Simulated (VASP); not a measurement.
Input of a VASP 6.6.1 run:

File INCAR:

```
PREC     = Accurate       # precision mode
ENCUT    = 520            # plane-wave cutoff, eV
EDIFF    = 1E-6           # SCF threshold, eV
ISMEAR   = 0              # smearing method
SIGMA    = 0.01           # smearing width, eV
LREAL    = False          # projectors in reciprocal space
LASPH    = True           # aspherical terms in the spheres
NELM     = 80             # most SCF steps
ALGO     = Normal         # electronic algorithm
ISIF     = 2              # what is computed and relaxed
LWAVE    = False          # write WAVECAR
LCHARG   = True           # write CHGCAR
GGA      = PS             # functional
LELF     = True           # ELF
LVHAR    = True         
NBANDS   = 31             # bands
```

The input KPOINTS:

```
regular mesh
0
Gamma
  8 8 8
```

Contents of POSCAR:

```
KLuS2
1.0
    1.9550324968      1.1287385383      7.2324362523
   -1.9550324968      1.1287385383      7.2324362523
    0.0000000000     -2.2574770766      7.2324362523
K Lu S
1 1 2
Direct
    0.0000000000      0.0000000000      0.0000000000
    0.5000000000      0.5000000000      0.5000000000
    0.2334181760      0.2334181760      0.2334181760
    0.7665818240      0.7665818240      0.7665818240
```

Potentials or basis: VASP PAW PBE potentials, release 64 (K_sv, Lu, S).

Command:

```bash
$ cat potpaw_PBE.64/K_sv/POTCAR potpaw_PBE.64/Lu/POTCAR potpaw_PBE.64/S/POTCAR > POTCAR
$ mpirun -np 1 vasp_std > vasp.out
```

Task: Estimate the pressure.

Result: 0.2 GPa.

Task: Predict the band gap on the k mesh.

Result: 2.10 eV (least direct gap 2.97 eV).

Task: What does it give for the largest force?

Result: 0.020 eV/Å.

Forces on the atoms (eV/Å):
```
K    0.000  0.000  0.000
Lu   0.000  0.000  0.000
S    0.000  0.000  0.020
S    0.000  0.000 -0.020
```

Caveat: the PAW data sets were made with another functional, which shifts forces and pressure a little; spin-orbit coupling is left out, which moves the levels of the heavy elements. Expect the measured gap to be larger: semilocal functionals such as PBEsol lack the derivative discontinuity.

Cost: the PBEsol single point behind this (4 atoms in its input) took 5.8 min on one MPI rank of Intel Xeon 6975P-C (Granite Rapids). The host was shared with other jobs, which can slow a run.
